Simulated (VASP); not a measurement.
# Ba (Im-3m) in VASP: a series of runs

One crystal, Ba, is run at these levels: PBEsol+D3(BJ); tasks: single point, relaxation of cell and atoms.

Program: VASP 6.6.1. These are calculated values, not measurements. Logs are shortened: lines on timing, memory, paths and dates and some standing lists are left out, and cuts for length are marked.

### Step 1. Starting point

Symmetry: Im-3m, No. 229, cubic system. The conventional cell has a = 4.746 Å, b = 4.746 Å, c = 4.746 Å, α = 90.00°, β = 90.00°, γ = 90.00°. Ba (site symmetry m-3m) has 8 Ba at 4.11 Å as nearest neighbours.

### Step 2. Single point, PBEsol+D3(BJ)

Contents of INCAR:

```
ALGO = Normal
EDIFF = 1E-6
ENCUT = 520
GGA = PS
ISIF = 2
ISMEAR = 0
IVDW = 12
LASPH = T
LCHARG = T
LELF = T
LREAL = F
LVHAR = T
LWAVE = F
NBANDS = 11
NELM = 80
PREC = Accurate
SIGMA = 0.1
```

Contents of KPOINTS:

```
k-points
0
Gamma
  10 10 10
```

Contents of POSCAR:

```
Ba
1.0
   -2.3727682736      2.3727682736      2.3727682736
    2.3727682736     -2.3727682736      2.3727682736
    2.3727682736      2.3727682736     -2.3727682736
Ba
1
Direct
    0.0000000000      0.0000000000      0.0000000000
```

Potentials or basis: VASP PAW PBE potentials, release 64 (Ba_sv).

On the command line:

```sh
> cat potpaw_PBE.64/Ba_sv/POTCAR > POTCAR
> mpirun -np 1 vasp_std > vasp.out
```

OUTCAR:

```text
EDIFF = 1E-6
   ENCUT = 520
   GGA = PS
   ISIF = 2
   ISMEAR = 0
   IVDW = 12
   LASPH = T
   LREAL = F
   NELM = 80
   PREC = Accurate
 IVDW          = 12

 ion  position               nearest neighbor table
   1  0.000  0.000  0.000-

  LATTYP: Found a body centered cubic cell.
 ALAT       =     4.7455365472

  Lattice vectors:

 A1 = (  -2.3727682736,   2.3727682736,   2.3727682736)
 A2 = (   2.3727682736,  -2.3727682736,   2.3727682736)
 A3 = (   2.3727682736,   2.3727682736,  -2.3727682736)

Analysis of symmetry for initial positions (statically):
=====================================================================
 Subroutine PRICEL returns:
 Original cell was already a primitive cell.

 Routine SETGRP: Setting up the symmetry group for a
 body centered cubic supercell.

 Subroutine GETGRP returns: Found 48 space group operations
[... 9 lines left out ...]

 Routine SETGRP: Setting up the symmetry group for a
 body centered cubic supercell.

 Subroutine GETGRP returns: Found 48 space group operations
[... 11 lines left out ...]
                                     Primitive cell

  volume of cell :      53.4350

  direct lattice vectors                    reciprocal lattice vectors
    -2.372768274  2.372768274  2.372768274     0.000000000  0.210724328  0.210724328
     2.372768274 -2.372768274  2.372768274     0.210724328  0.000000000  0.210724328
     2.372768274  2.372768274 -2.372768274     0.210724328  0.210724328  0.000000000

  length of vectors
     4.109755204  4.109755204  4.109755204     0.298009203  0.298009203  0.298009203

  position of ions in fractional coordinates (direct lattice)
     0.000000000  0.000000000  0.000000000

  ion indices of the primitive-cell ions
   primitive index   ion index
                 1           1

----------------------------------------------------------------------------------------

 KPOINTS: k-points

Automatic generation of k-mesh.
 Grid dimensions read from file:
 generate k-points for:   10   10   10

 Generating k-lattice:

  Cartesian coordinates                     Fractional coordinates (reciprocal lattice)
     0.000000000  0.021072433  0.021072433     0.100000000  0.000000000  0.000000000
     0.021072433  0.000000000  0.021072433     0.000000000  0.100000000  0.000000000
     0.021072433  0.021072433  0.000000000     0.000000000  0.000000000  0.100000000

  Length of vectors
     0.029800920  0.029800920  0.029800920

  Shift w.r.t. Gamma in fractional coordinates (k-lattice)
     0.000000000  0.000000000  0.000000000

 Subroutine IBZKPT returns following result:
 ===========================================

 Found     47 irreducible k-points:

 Following reciprocal coordinates:
            Coordinates               Weight
  0.000000  0.000000  0.000000      1.000000
  0.100000  0.000000  0.000000     12.000000
  0.200000  0.000000  0.000000     12.000000
  0.300000  0.000000  0.000000     12.000000
  0.400000  0.000000  0.000000     12.000000
  0.500000  0.000000  0.000000      6.000000
[... 16 lines left out ...]
  0.300000  0.300000  0.100000      8.000000
 -0.300000  0.300000  0.100000     24.000000
 [... further k-points ...]
   k-points           NKPTS =     47   k-points in BZ     NKDIM =     47   number of bands    NBANDS=     11
   number of dos      NEDOS =    301   number of ions     NIONS =      1
   total plane-waves  NPLWV =  32768
   dimension x,y,z NGX =    32 NGY =   32 NGZ =   32
   dimension x,y,z NGXF=    64 NGYF=   64 NGZF=   64
   ions per type =               1
   NGX,Y,Z   is equivalent  to a cutoff of  12.94, 12.94, 12.94 a.u.
   NGXF,Y,Z  is equivalent  to a cutoff of  25.89, 25.89, 25.89 a.u.
 SYSTEM =  unknown system
   PREC   = accura    normal or accurate (medium, high low for compatibility)
   ISTART =      0    job   : 0-new  1-cont  2-samecut
   ICHARG =      2    charge: 1-file 2-atom 10-const
   ISPIN  =      1    spin polarized calculation?
   LNONCOLLINEAR =      F non collinear calculations
   LSORBIT =      F    spin-orbit coupling
   LASPH  =      T    aspherical Exc in radial PAW
   ENCUT  =  520.0 eV  38.22 Ry    6.18 a.u.   7.64  7.64  7.64*2*pi/ulx,y,z
   NELM   =     80;   NELMIN=  2; NELMDL= -5     # of ELM steps
   EDIFF  = 0.1E-05   stopping-criterion for ELM
   LREAL  =      F    real-space projection
   EDIFFG = 0.1E-04   stopping-criterion for IOM
   NSW    =      0    number of steps for IOM
   IBRION =     -1    ionic relax: 0-MD 1-quasi-New 2-CG
   NFREE  =      0    steps in history (QN), initial steepest desc. (CG)
   ISIF   =      2    stress and relaxation
   ISYM   =      2    0-nonsym 1-usesym 2-fastsym
   POTIM  = 0.5000    time-step for ionic-motion
   TEBEG  =    0.0;   TEEND  =   0.0 temperature during run
   PSTRESS=    0.0 pullay stress
   NELECT =      10.0000    total number of electrons
   NUPDOWN=      -1.0000    fix difference up-down
   EMIN   =  10.00;   EMAX   =-10.00  energy-range for DOS
   EFERMI =   0.00;   METHOD = LEGACY
   ISMEAR =     0;   SIGMA  =   0.10  broadening in eV -4-tet -1-fermi 0-gaus
   EFERMI_NEDOS =   21; number of points for ismear=-14 and -15
   IALGO  =     38    algorithm
   IMIX   =      4    mixing-type and parameters
     AMIX     =   0.40;   BMIX     =  1.00
     AMIX_MAG =   1.60;   BMIX_MAG =  1.00
  volume/ion in A,a.u.               =      53.44       360.60
  Fermi-wavevector in a.u.,A,eV,Ry     =   0.936410  1.769559 11.930462  0.876864
  Thomas-Fermi vector in A             =   2.063417
   LORBIT       =      0    0 simple, 1 ext, 2 COOP (PROOUT), +10 PAW based schemes
   GGA     = PS    functional components
   LHFCALC =     F    Hartree Fock is set to
   AEXX    =    0.0000 exact exchange contribution
   IVDW    =    12    specifies the selected vdW correction
   LEPSILON=     F    determine dielectric tensor
   LRPA    =     F    only Hartree local field effects (RPA)
 non-spin polarized calculation
 Gauss-broadening in eV      SIGMA  =   0.10
  energy-cutoff  :      520.00
  volume of cell :       53.44
 maximum number of plane-waves:      1464
   NGX = 15   NGY = 15   NGZ = 15

 number of electron      10.0000000 magnetization

 number of electron       9.9999999 magnetization

 Free energy of the ion-electron system (eV)
  ---------------------------------------------------
  ext. energy  EPLUGINS =         0.00000000
  ---------------------------------------------------
  free energy    TOTEN  =        -2.13495538 eV

  energy without entropy =       -2.12773531  energy(sigma->0) =       -2.13134534

 E-fermi :   2.0861     XC(G=0):  -8.0630

 val. band max:        2.0796961958   @ k =   0.3000   0.3000   0.0000
 cond. band min:       2.1206953817   @ k =  -0.4000  -0.4000   0.2000
 fundamental gap:      0.0409991860
 Fermi energy:         2.0861146149

 k-point     1 :       0.0000    0.0000    0.0000
  band No.  band energies     occupation
      1     -26.4934      2.00000
      2     -11.2967      2.00000
      3     -11.2967      2.00000
      4     -11.2967      2.00000
      5      -0.7137      2.00000
      6       4.0999      0.00000
      7       4.0999      0.00000
      8       4.0999      0.00000
      9       5.7773      0.00000
     10       5.7773      0.00000
     11       9.5313      0.00000

 k-point     2 :       0.1000    0.0000    0.0000
  band No.  band energies     occupation
      1     -26.4851      2.00000
      2     -11.3790      2.00000
      3     -11.3209      2.00000
      4     -11.2975      2.00000
      5      -0.4851      2.00000
      6       3.9159      0.00000
      7       3.9971      0.00000
      8       4.3336      0.00000
      9       5.4914      0.00000
     10       5.7563      0.00000
     11       9.7965      0.00000

 k-point     3 :       0.2000    0.0000    0.0000
  band No.  band energies     occupation
      1     -26.4631      2.00000
      2     -11.5852      2.00000
      3     -11.3832      2.00000
      4     -11.2996      2.00000
      5       0.1095      2.00000
      6       3.5126      0.00000
      7       3.5926      0.00000
      8       5.0161      0.00000
      9       5.3844      0.00000
     10       5.7697      0.00000
     11      10.2387      0.00000

 k-point     4 :       0.3000    0.0000    0.0000
  band No.  band energies     occupation
      1     -26.4357      2.00000
      2     -11.8242      2.00000
      3     -11.4583      2.00000
      4     -11.3024      2.00000
      5       0.7664      2.00000
      6       3.1125      0.00000
      7       3.2939      0.00000
      8       5.6445      0.00000
      9       5.9297      0.00000
     10       6.0896      0.00000
     11       9.7356      0.00000

 k-point     5 :       0.4000    0.0000    0.0000
  band No.  band energies     occupation
      1     -26.4133      2.00000
      2     -12.0065      2.00000
      3     -11.5176      2.00000
      4     -11.3047      2.00000
      5       1.0591      2.00000
      6       2.8391      0.00000
      7       3.5962      0.00000
      8       5.8449      0.00000
      9       6.2499      0.00000
     10       7.4112      0.00000
     11       8.7574      0.00000

 k-point     6 :       0.5000    0.0000    0.0000
  band No.  band energies     occupation
      1     -26.4047      2.00000
      2     -12.0739      2.00000
      3     -11.5399      2.00000
      4     -11.3056      2.00000
      5       1.0840      2.00000
      6       2.7435      0.00000
      7       3.9535      0.00000
      8       5.8089      0.00000
      9       6.4832      0.00000
     10       8.2671      0.00000
     11       8.2930      0.00000

 k-point     7 :       0.1000    0.1000    0.0000
  band No.  band energies     occupation
      1     -26.4699      2.00000
      2     -11.5207      2.00000
      3     -11.3488      2.00000
      4     -11.3168      2.00000
      5      -0.0678      2.00000
      6       3.6657      0.00000
      7       3.6760      0.00000
      8       4.8233      0.00000
      9       5.2092      0.00000
     10       5.8942      0.00000
     11      10.1042      0.00000

 k-point     8 :       0.2000    0.1000   -0.0000
  band No.  band energies     occupation
      1     -26.4452      2.00000
      2     -11.7282      2.00000
      3     -11.4250      2.00000
      4     -11.3267      2.00000
      5       0.6039      2.00000
      6       3.2200      0.00000
      7       3.3146      0.00000
      8       5.2408      0.00000
      9       5.7296      0.00000
     10       6.1149      0.00000
     11      10.2826      0.00000
[... 141 lines left out ...]
 k-point    19 :      -0.1000    0.1000    0.1000
  band No.  band energies     occupation
      1     -26.4769      2.00000
      2     -11.4082      2.00000
      3     -11.3455      2.00000
      4     -11.3455      2.00000
      5      -0.2643      2.00000
      6       3.9944      0.00000
      7       3.9944      0.00000
      8       4.3195      0.00000
      9       4.8522      0.00000
     10       6.0980      0.00000
     11      10.3805      0.00000

 k-point    20 :       0.2000    0.2000    0.1000
  band No.  band energies     occupation
      1     -26.4115      2.00000
      2     -11.9214      2.00000
      3     -11.5413      2.00000
      4     -11.4253      2.00000
      5       1.8386      1.99954
      6       2.6956      0.00000
      7       2.8445      0.00000
      8       6.0290      0.00000
      9       6.3838      0.00000
     10       7.9743      0.00000
     11       9.4787      0.00000

 k-point    21 :       0.3000    0.2000    0.1000
  band No.  band energies     occupation
      1     -26.4010      2.00000
      2     -11.9195      2.00000
      3     -11.6513      2.00000
      4     -11.4454      2.00000
      5       2.0548      1.34172
      6       2.6692      0.00000
      7       3.1599      0.00000
      8       6.1933      0.00000
      9       6.5088      0.00000
     10       7.9369      0.00000
     11       9.1140      0.00000

 k-point    22 :      -0.2000    0.2000    0.1000
  band No.  band energies     occupation
      1     -26.4555      2.00000
      2     -11.5874      2.00000
      3     -11.4090      2.00000
      4     -11.3603      2.00000
      5       0.3122      2.00000
      6       3.6240      0.00000
      7       3.6996      0.00000
      8       4.5725      0.00000
      9       4.9213      0.00000
     10       6.3353      0.00000
     11      10.5960      0.00000

 k-point    23 :       0.3000    0.3000    0.1000
  band No.  band energies     occupation
      1     -26.3978      2.00000
      2     -11.7972      2.00000
      3     -11.7972      2.00000
      4     -11.4691      2.00000
      5       2.2724      0.00842
      6       2.9182      0.00000
      7       2.9182      0.00000
      8       6.4311      0.00000
      9       6.4311      0.00000
     10       7.3207      0.00000
     11       9.7865      0.00000

 k-point    24 :      -0.3000    0.3000    0.1000
  band No.  band energies     occupation
      1     -26.4288      2.00000
      2     -11.8131      2.00000
      3     -11.4855      2.00000
      4     -11.3604      2.00000
      5       0.9634      2.00000
      6       3.1553      0.00000
      7       3.3282      0.00000
      8       4.9023      0.00000
      9       5.9908      0.00000
     10       6.4580      0.00000
     11       9.6407      0.00000

 [... further k-points ...]

------------------------ aborting loop because EDIFF is reached ----------------------------------------

 Edisp (eV)   -0.29838

 E8    (eV) :    -0.2355

  FORCE on cell =-STRESS in cart. coord.  units (eV):
  Direction    XX          YY          ZZ          XY          YZ          ZX
  --------------------------------------------------------------------------------------
  -------------------------------------------------------------------------------------
  Total       0.03086     0.03086     0.03086     0.00000     0.00000    -0.00000
  in kB       0.92517     0.92517     0.92517     0.00000     0.00000    -0.00000
  external pressure =        0.93 kB  Pullay stress =        0.00 kB

 VOLUME and BASIS-vectors are now :
 -----------------------------------------------------------------------------
  energy-cutoff  :      520.00
  volume of cell :       53.44
      direct lattice vectors                 reciprocal lattice vectors
    -2.372768274  2.372768274  2.372768274     0.000000000  0.210724328  0.210724328
     2.372768274 -2.372768274  2.372768274     0.210724328  0.000000000  0.210724328
     2.372768274  2.372768274 -2.372768274     0.210724328  0.210724328  0.000000000

 POSITION                                       TOTAL-FORCE (eV/Angst)
 -----------------------------------------------------------------------------------
      0.00000      0.00000      0.00000         0.000000      0.000000     -0.000000
 -----------------------------------------------------------------------------------
    total drift:                                0.000000      0.000000     -0.000000

  FREE ENERGIE OF THE ION-ELECTRON SYSTEM (eV)
  ---------------------------------------------------
  free  energy   TOTEN  =        -2.4333386839 eV

  energy  without entropy=       -2.4261186103  energy(sigma->0) =       -2.42972865
```

It took 10 s on 1 thread of AMD EPYC 9R45 (Zen 5), shared host; peak memory 0.16 GiB.

Results:

| Property | Result |
| --- | --- |
| Free energy | -2.4333 eV |
| Pressure | 0.1 GPa |
| Band gap on the k mesh | none (metal or under the smearing width) |
| Dispersion energy per atom | -0.298 eV |

Levels at points of the mesh, in eV from the Fermi level:
| k point | band 2 | band 3 | band 4 | band 5 | band 6 | band 7 | band 8 | band 9 |
| --- | --- | --- | --- | --- | --- | --- | --- | --- |
| (0.00, 0.00, 0.00) | -13.38 | -13.38 | -13.38 | -2.80 | 2.01 | 2.01 | 2.01 | 3.69 |
| (0.50, 0.00, 0.00) | -14.16 | -13.63 | -13.39 | -1.00 | 0.66 | 1.87 | 3.72 | 4.40 |
| (0.50, 0.50, 0.50) | -13.91 | -13.91 | -13.91 | -0.77 | -0.77 | 5.24 | 5.24 | 5.24 |

Caveat: the PAW data sets were made with another functional, which shifts forces and pressure a little; pairwise dispersion overbinds metals, which lowers pressure and volume. The run has no spin-orbit coupling, so splittings on Ba are missing.

(Continued in part 2 of 2.)
